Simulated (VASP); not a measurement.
# Gap, carriers and strain in KBr (Pm-3m)

Wanted: where the band edges of KBr lie, how heavy the carriers are and how strain moves the gap. The start is a computed cell from the Materials Project.

Main program and level: VASP 6.6.1; LDA; plane waves and PAW (K_sv, Br), in the first sound run; inputs show where later runs differ.

### Step 1. The structure

The structure is cubic, space group Pm-3m (No. 221). Conventional cell: a = 4.043 Å, b = 4.043 Å, c = 4.043 Å, α = 90.00°, β = 90.00°, γ = 90.00°. Nearest to K lie 8 Br at 3.50 Å. Nearest to Br lie 8 K at 3.50 Å. Farther neighbours and most contacts between anions are not listed.

### Step 2. Relaxation of the atoms

The cell is kept as given; the atoms are relaxed first, so that no residual force shifts the band edges.

INCAR reads:

```
SYSTEM = KBr
PREC = Accurate
ENCUT = 400
EDIFF = 1E-06
NELM = 100
ISMEAR = 0
SIGMA = 0.02
LREAL = .FALSE.
ALGO = Normal
GGA = CA
NBANDS = 14
LORBIT = 11
LWAVE = .FALSE.
LCHARG = .FALSE.
KPAR = 4
IBRION = 2
NSW = 40
ISIF = 2
EDIFFG = -0.005
```

POSCAR reads:

```
KBr
1.0
    4.0434990000      0.0000000000      0.0000000000
    0.0000000000      4.0434990000      0.0000000000
    0.0000000000      0.0000000000      4.0434990000
K Br
1 1
Direct
    0.0000000000      0.0000000000      0.0000000000
    0.5000000000      0.5000000000      0.5000000000
```

KPOINTS reads:

```
Automatic mesh
0
Gamma
8 8 8
0 0 0
```

The projector-augmented-wave data sets are K_sv and Br (LDA family, release 64).

Command:

```bash
$ mpirun -np 4 vasp_std
```

The log of the run:

```text
[banner, memory and clock lines left out]
running    4 mpi-ranks, on    1 nodes
 distrk:  each k-point on    1 cores,    4 groups
 distr:  one band on    1 cores,    1 groups

 POSCAR found type information on POSCAR K Br
 POSCAR found :  2 types and       2 ions
 LDA part: xc-table for (Slater(with rela. corr.)+CA(PZ))
 , standard interpolation
 POSCAR, INCAR and KPOINTS ok, starting setup
 FFT: planning ... GRIDC
 FFT: planning ... GRID_SOFT
 FFT: planning ... GRID
 WAVECAR not read
 entering main loop
       N       E                     dE             d eps       ncg     rms          rms(c)
DAV:   1     0.837673021102E+02    0.83767E+02   -0.59850E+03   980   0.830E+02
DAV:   2    -0.191520734392E+01   -0.85683E+02   -0.79921E+02  1260   0.230E+02
DAV:   3    -0.672224660875E+01   -0.48070E+01   -0.47837E+01  1364   0.463E+01
DAV:   4    -0.689205133121E+01   -0.16980E+00   -0.16976E+00  1458   0.839E+00
DAV:   5    -0.689353042273E+01   -0.14791E-02   -0.14791E-02  1334   0.839E-01    0.271E+00
DAV:   6    -0.672185813958E+01    0.17167E+00   -0.14158E-01  1196   0.235E+00    0.206E+00
DAV:   7    -0.668672121586E+01    0.35137E-01   -0.63614E-02  1214   0.172E+00    0.104E+00
DAV:   8    -0.668454654621E+01    0.21747E-02   -0.12082E-02  1374   0.806E-01    0.126E-01
DAV:   9    -0.668445813026E+01    0.88416E-04   -0.58487E-04  1358   0.166E-01    0.625E-02
DAV:  10    -0.668448160791E+01   -0.23478E-04   -0.91430E-05  1156   0.834E-02    0.149E-02
DAV:  11    -0.668448032666E+01    0.12813E-05   -0.32556E-06  1322   0.117E-02    0.806E-03
DAV:  12    -0.668447996471E+01    0.36195E-06   -0.23688E-06  1094   0.112E-02
   1 F= -.66844800E+01 E0= -.66844800E+01  d E =-.668448E+01
 curvature:   0.00 expect dE= 0.000E+00 dE for cont linesearch  0.000E+00
 trial: gam= 0.00000 g(F)=  0.000E+00 g(S)=  0.000E+00 ort = 0.000E+00 (trialstep = 0.100E+01)
 search vector abs. value=  0.100E-09
 reached required accuracy - stopping structural energy minimisation
```

The job ended after 5 s (4 MPI ranks of Intel Xeon 6975P-C (Granite Rapids), shared host; peak memory 0.57 GiB; 17 s of CPU time).

Lines that name or quote the potential files are left out of all logs, and their timing lines are given in words.

OUTCAR, selected parts (step 2):

```text
ion  position               nearest neighbor table
   1  0.000  0.000  0.000-
   2  0.500  0.500  0.500-

  LATTYP: Found a simple cubic cell.
 ALAT       =     4.0434990000

 Subroutine GETGRP returns: Found 48 space group operations
 (whereof 48 operations were pure point group operations)

The static configuration has the point symmetry O_h .

 Found     35 irreducible k-points:

   k-points           NKPTS =     35   k-points in BZ     NKDIM =     35   number of bands    NBANDS=     14

   dimension x,y,z NGX =    28 NGY =   28 NGZ =   28
   dimension x,y,z NGXF=    56 NGYF=   56 NGZF=   56

   ENCUT  =  400.0 eV  29.40 Ry    5.42 a.u.   6.59  6.59  6.59*2*pi/ulx,y,z

   NELECT =      16.0000    total number of electrons

 k-points in reciprocal lattice and weights: Automatic mesh
   0.00000000  0.00000000  0.00000000       0.002
   0.12500000  0.00000000  0.00000000       0.012
   0.25000000  0.00000000  0.00000000       0.012
   0.37500000  0.00000000  0.00000000       0.012
   0.50000000  0.00000000  0.00000000       0.006
   0.12500000  0.12500000  0.00000000       0.023
   0.25000000  0.12500000  0.00000000       0.047
   0.37500000  0.12500000  0.00000000       0.047
   0.50000000  0.12500000  0.00000000       0.023
[...]
0.50000000  0.50000000  0.37500000       0.012
   0.50000000  0.50000000  0.50000000       0.002

 average (electrostatic) potential at core
       1 -36.1792       2 -70.3658

 E-fermi :  -0.8321

 k-point     1 :       0.0000    0.0000    0.0000
  band No.  band energies     occupation
    ...
      4     -12.8582      2.00000
      5     -12.8582      2.00000
      6      -1.1963      2.00000
      7      -1.1963      2.00000
      8      -1.1963      2.00000
      9       2.5542      0.00000
     10       4.6529      0.00000
     11       4.6529      0.00000
     12       8.5823      0.00000
     13       8.5823      0.00000
    ...

 k-point     2 :       0.1250    0.0000    0.0000
  band No.  band energies     occupation
    ...
      4     -12.8551      2.00000
      5     -12.8360      2.00000
      6      -1.5531      2.00000
      7      -1.1925      2.00000
      8      -1.1925      2.00000
      9       2.9461      0.00000
     10       4.7724      0.00000
     11       4.9806      0.00000
     12       8.5242      0.00000
     13       8.5242      0.00000
    ...

 k-point     3 :       0.2500    0.0000    0.0000
  band No.  band energies     occupation
    ...
      4     -12.8478      2.00000
      5     -12.7810      2.00000
      6      -2.2246      2.00000
      7      -1.1836      2.00000
      8      -1.1836      2.00000
      9       3.7752      0.00000
     10       5.1186      0.00000
     11       5.7628      0.00000
     12       8.4417      0.00000
     13       8.4417      0.00000
    ...

  Total       -1.0831480     -1.0831480     -1.0831480     -0.0000000     -0.0000000      0.0000000
  in kB      -26.2498211    -26.2498211    -26.2498211     -0.0000000     -0.0000000      0.0000000
  external PRESSURE =     -26.2498211 kB  Pullay stress =       0.0000000 kB

  energy-cutoff  :      400.00
  volume of cell :       66.11
      direct lattice vectors                 reciprocal lattice vectors
     4.043499000  0.000000000  0.000000000     0.247310559  0.000000000  0.000000000
     0.000000000  4.043499000  0.000000000     0.000000000  0.247310559  0.000000000
     0.000000000  0.000000000  4.043499000     0.000000000  0.000000000  0.247310559

 POSITION                                       TOTAL-FORCE (eV/Angst)
 -----------------------------------------------------------------------------------
      0.00000      0.00000      0.00000         0.000000      0.000000      0.000000
      2.02175      2.02175      2.02175         0.000000      0.000000      0.000000
 -----------------------------------------------------------------------------------
    total drift:                               -0.000000      0.000000      0.000000

  FREE ENERGIE OF THE ION-ELECTRON SYSTEM (eV)
  ---------------------------------------------------
  free  energy   TOTEN  =        -6.6844799647 eV

  energy  without entropy=       -6.6844799647  energy(sigma->0) =       -6.68447996

 reached required accuracy - stopping structural energy minimisation

 total charge
# of ion       s       p       d       tot
------------------------------------------
    1        1.953   5.553   0.021   7.527
    2        1.603   3.258   0.002   4.862
--------------------------------------------------
tot          3.556   8.810   0.023  12.389

[... 3 further parts left out ...]
```

CONTCAR:

```
KBr
   1.00000000000000
     4.0434989999999997    0.0000000000000000    0.0000000000000000
     0.0000000000000000    4.0434989999999997    0.0000000000000000
     0.0000000000000000    0.0000000000000000    4.0434989999999997
  K               Br
     1     1
Direct
     0.0000000000000000    0.0000000000000000    0.0000000000000000
     0.5000000000000000    0.5000000000000000    0.5000000000000000
```

The gap is read on the k-mesh alone, so it is an upper bound where the band edges lie off the mesh. The run keeps the 48 symmetry operations of its start, so it cannot find a distortion of lower symmetry.

The forces vanish from the start, and no atom moves.

This step gave:

```yaml
scf_cycles: 12
electrons: 16
bands: 14
irreducible_k_points: 35
symmetry_operations: 48
free_energy_toten: -6.684 eV
fermi_energy: -0.8321 eV
pressure: -2.625 GPa
metallic: no
valence_top_at_k: 0.5, 0.5, 0
conduction_bottom_at_k: 0, 0, 0
least_direct_gap_at_k: 0, 0, 0
gap_on_the_k_mesh: 3.481 eV
least_direct_gap_on_the_k_mesh: 3.750 eV
```

### Step 3. Bands on a dense mesh

A dense even mesh and a path are solved together, since either alone can miss a band edge.

Edit INCAR of step 2 so:

```diff
@@ -10,3 +10,3 @@
 GGA = CA
-NBANDS = 14
+NBANDS = 20
 LORBIT = 11
@@ -15,5 +15,2 @@
 KPAR = 4
-IBRION = 2
-NSW = 40
 ISIF = 2
-EDIFFG = -0.005
```

POSCAR is that of step 2.

KPOINTS reads:

```
Automatic mesh
0
Gamma
10 10 10
0 0 0
```

KPOINTS_OPT reads:

```
Line mode
24
Line-mode
Reciprocal
  0.00000000   0.00000000   0.00000000 GAMMA
  0.00000000   0.50000000   0.00000000 X

  0.00000000   0.50000000   0.00000000 X
  0.50000000   0.50000000   0.00000000 M

  0.50000000   0.50000000   0.00000000 M
  0.00000000   0.00000000   0.00000000 GAMMA

  0.00000000   0.00000000   0.00000000 GAMMA
  0.50000000   0.50000000   0.50000000 R

  0.50000000   0.50000000   0.50000000 R
  0.00000000   0.50000000   0.00000000 X

  0.50000000   0.50000000   0.00000000 M
  0.50000000   0.50000000   0.50000000 R
```

Command:

```bash
$ mpirun -np 4 vasp_std
```

The log of the run:

```text
[... set-up lines as in an earlier step ...]
 entering main loop
       N       E                     dE             d eps       ncg     rms          rms(c)
DAV:   1     0.866998319709E+02    0.86700E+02   -0.56297E+03  2240   0.576E+02
DAV:   2    -0.215938974877E+01   -0.88859E+02   -0.83042E+02  2832   0.181E+02
DAV:   3    -0.674018527097E+01   -0.45808E+01   -0.45491E+01  2876   0.337E+01
DAV:   4    -0.689219321050E+01   -0.15201E+00   -0.15186E+00  3288   0.555E+00
DAV:   5    -0.689355830495E+01   -0.13651E-02   -0.13651E-02  2880   0.570E-01    0.271E+00
DAV:   6    -0.672193597686E+01    0.17162E+00   -0.93369E-02  2632   0.164E+00    0.209E+00
DAV:   7    -0.668697303300E+01    0.34963E-01   -0.43560E-02  2920   0.121E+00    0.103E+00
DAV:   8    -0.668456372065E+01    0.24093E-02   -0.89045E-03  2928   0.535E-01    0.110E-01
DAV:   9    -0.668446856058E+01    0.95160E-04   -0.34990E-04  3012   0.121E-01    0.665E-02
DAV:  10    -0.668448797999E+01   -0.19419E-04   -0.72507E-05  2640   0.575E-02    0.901E-03
DAV:  11    -0.668448794508E+01    0.34904E-07   -0.33785E-06  2912   0.943E-03
   1 F= -.66844879E+01 E0= -.66844879E+01  d E =-.227062E-12
 Start KPOINTS_OPT (optional k-point list driver)
k-point batch [1-56\144]
       N       E                     dE             ncg
DAV:   1    -0.435266505985E+04   -0.21675E+05     2240
DAV:   2    -0.942768035008E+04   -0.50750E+04     2860
DAV:   3    -0.968784249680E+04   -0.26016E+03     2956
DAV:   4    -0.969673336627E+04   -0.88909E+01     3284
DAV:   5    -0.969680104851E+04   -0.67682E-01     2852
DAV:   6    -0.969680265564E+04   -0.16071E-02     3288
DAV:   7    -0.969680266324E+04   -0.76023E-05     2800
DAV:   8    -0.969680266335E+04   -0.11346E-06     1812
[...]
k-point batch [113-144\144]
       N       E                     dE             ncg
DAV:   1     0.925105566577E+04   -0.17467E+05     1280
DAV:   2     0.666630993078E+04   -0.25847E+04     1728
DAV:   3     0.653692947697E+04   -0.12938E+03     1632
DAV:   4     0.653284122340E+04   -0.40883E+01     1940
DAV:   5     0.653280894184E+04   -0.32282E-01     1600
DAV:   6     0.653280847825E+04   -0.46359E-03     1924
DAV:   7     0.653280847644E+04   -0.18097E-05     1472
DAV:   8     0.653280847639E+04   -0.48892E-07     1108
```

Elapsed: 20 s, on 4 MPI ranks; peak memory 0.75 GiB; 77 s of CPU time.

From OUTCAR (step 3):

```text
The static configuration has the point symmetry O_h .

 Found     56 irreducible k-points:

   k-points           NKPTS =     56   k-points in BZ     NKDIM =     56   number of bands    NBANDS=     20

   NELECT =      16.0000    total number of electrons

 E-fermi :  -0.8402

 k-point     1 :       0.0000    0.0000    0.0000
  band No.  band energies     occupation
    ...
      4     -12.8573      2.00000
      5     -12.8573      2.00000
      6      -1.1960      2.00000
      7      -1.1960      2.00000
      8      -1.1960      2.00000
      9       2.5541      0.00000
     10       4.6529      0.00000
     11       4.6529      0.00000
     12       8.5827      0.00000
     13       8.5827      0.00000
    ...

 k-point     2 :       0.1000    0.0000    0.0000
  band No.  band energies     occupation
    ...
      4     -12.8553      2.00000
      5     -12.8429      2.00000
      6      -1.4362      2.00000
      7      -1.1934      2.00000
      8      -1.1934      2.00000
      9       2.8160      0.00000
     10       4.7296      0.00000
     11       4.8661      0.00000
     12       8.5433      0.00000
     13       8.5433      0.00000
    ...

  Total       -1.0938395     -1.0938395     -1.0938395      0.0000000     -0.0000000     -0.0000000
  in kB      -26.5089270    -26.5089270    -26.5089270      0.0000000     -0.0000000     -0.0000000
  external PRESSURE =     -26.5089270 kB  Pullay stress =       0.0000000 kB

  FREE ENERGIE OF THE ION-ELECTRON SYSTEM (eV)
  ---------------------------------------------------
  free  energy   TOTEN  =        -6.6844879451 eV

  energy  without entropy=       -6.6844879451  energy(sigma->0) =       -6.68448795

[... 8 parts as in an earlier step ...]

[... 6 further parts left out ...]
```

This step gave:

```
SCF cycles                        : 11
bands                             : 20
irreducible k-points              : 56
Fermi energy                      : -0.8402 eV
pressure                          : -2.651 GPa
least gap on mesh and path        : 3.481 eV
least direct gap on mesh and path : 3.750 eV
```

The electronic bands at the labelled points (eV, zero at the valence-band top; v1 is the highest filled band, c1 the lowest empty one):

```
          point     v3     v2     v1    c1    c2    c3    c4
              Γ  -0.27  -0.27  -0.27  3.48  5.58  5.58  9.51
0.48 of the way  -1.24  -0.26  -0.26  4.62  6.01  6.62  9.37
              X  -2.02  -0.24  -0.24  6.15  6.89  7.35  8.71
0.52 of the way  -1.72  -0.94  -0.12  5.80  6.38  8.08  8.44
              M  -1.42  -1.42   0.00  4.90  6.23  7.85  7.85
0.48 of the way  -1.29  -0.98  -0.18  5.52  6.31  7.52  8.50
              Γ  -0.27  -0.27  -0.27  3.48  5.58  5.58  9.51
0.52 of the way  -1.11  -0.97  -0.97  6.44  7.15  7.15  7.68
              R  -1.46  -1.46  -1.46  7.10  7.10  7.10  9.19
0.52 of the way  -1.61  -0.88  -0.77  6.31  6.86  7.28  8.21
              X  -2.02  -0.24  -0.24  6.15  6.89  7.35  8.71
      jump to M  -1.42  -1.42   0.00  4.90  6.23  7.85  7.85
0.52 of the way  -1.44  -1.44  -0.87  5.84  7.40  7.40  7.87
              R  -1.46  -1.46  -1.46  7.10  7.10  7.10  9.19
```

Of the projections kept (K, Br), the largest for each band there; the rest of the weight can lie on other orbitals:

```
point       v3       v2       v1       c1      c2       c3       c4
    Γ  Br 0.99  Br 0.99  Br 0.99  Br 0.53  K 0.85   K 0.85   K 0.94
    X  Br 0.96  Br 0.99  Br 0.99   K 0.51  K 1.00  Br 0.58  Br 1.00
    M  Br 0.95  Br 0.95  Br 1.00   K 0.81  K 0.73   K 0.88   K 0.88
    Γ  Br 0.99  Br 0.99  Br 0.99  Br 0.53  K 0.85   K 0.85   K 0.94
    R  Br 0.98  Br 0.98  Br 0.98   K 0.65  K 0.65   K 0.65   K 0.73
    X  Br 0.96  Br 0.99  Br 0.99   K 0.51  K 1.00  Br 0.58  Br 1.00
```

The electronic bands as a text plot (rows in eV, shown from -2.0 to 9.5 only):

```
    9.2 | +++++++++ + +  +  + ++++ ++++    +++++++++++++++    +++
    8.8 |      +++++ +    +++++       +++++ +    +++++++++     +
    8.3 |           ++   ++++              +       +++        +
    7.8 |          +  ++++  +           +++               ++ +
    7.3 |     +++++          +          +++++++++++++   ++  +++++
    6.8 |   ++ ++++                   ++    ++++++++++++++ +   ++
    6.4 |  + ++ ++++++++++++++++     +  ++++      ++++ ++++   +
    5.9 | +++  +   ++          +++ ++                        +
    5.4 |+    +      +    ++++   ++   ++                    +
    4.9 |    +        ++++    +                           ++
    4.4 |   +                  +     +
    4.0 | ++                    +   +
    3.5 |+                       +++
    3.0 |
    2.5 |
    2.1 |
    1.6 |
    1.1 |
    0.6 |
    0.1 |           *******                               *
   -0.3 |***********       ***********                **** **
   -0.8 |  *       **       ****     *****         ***       *
   -1.3 |   *        *********          ************      *******
   -1.8 |    *********                              ******
         Γ      X      M          Γ            R        X|M     R
```

At this level the gap is 3.48 eV. At -2.7 GPa the cell is away from the equilibrium volume of this level: left free, it would shrink.

(Continued in part 2 of 7.)

[Lines on the potential files, build, host, timing and source positions are cut from VASP's logs without a mark.]

[Logs are printed without paths, hosts, clocks, repeated set-up lines and the standing remarks that a program may print on its own settings, such as how far it seeks lower states.]

[Hosts, paths, dates, database ids (printed as entryN), source tags and the programs' standing remarks are cut or masked in the printed files.]

[In band tables of VASP the shares of atoms and orbitals are scaled to a sum of 1 inside the atoms' spheres.]

[Gaps and slopes under strain along one axis are those of the sampled path and mesh points; where strain splits equal valleys, another of them can be the edge.]
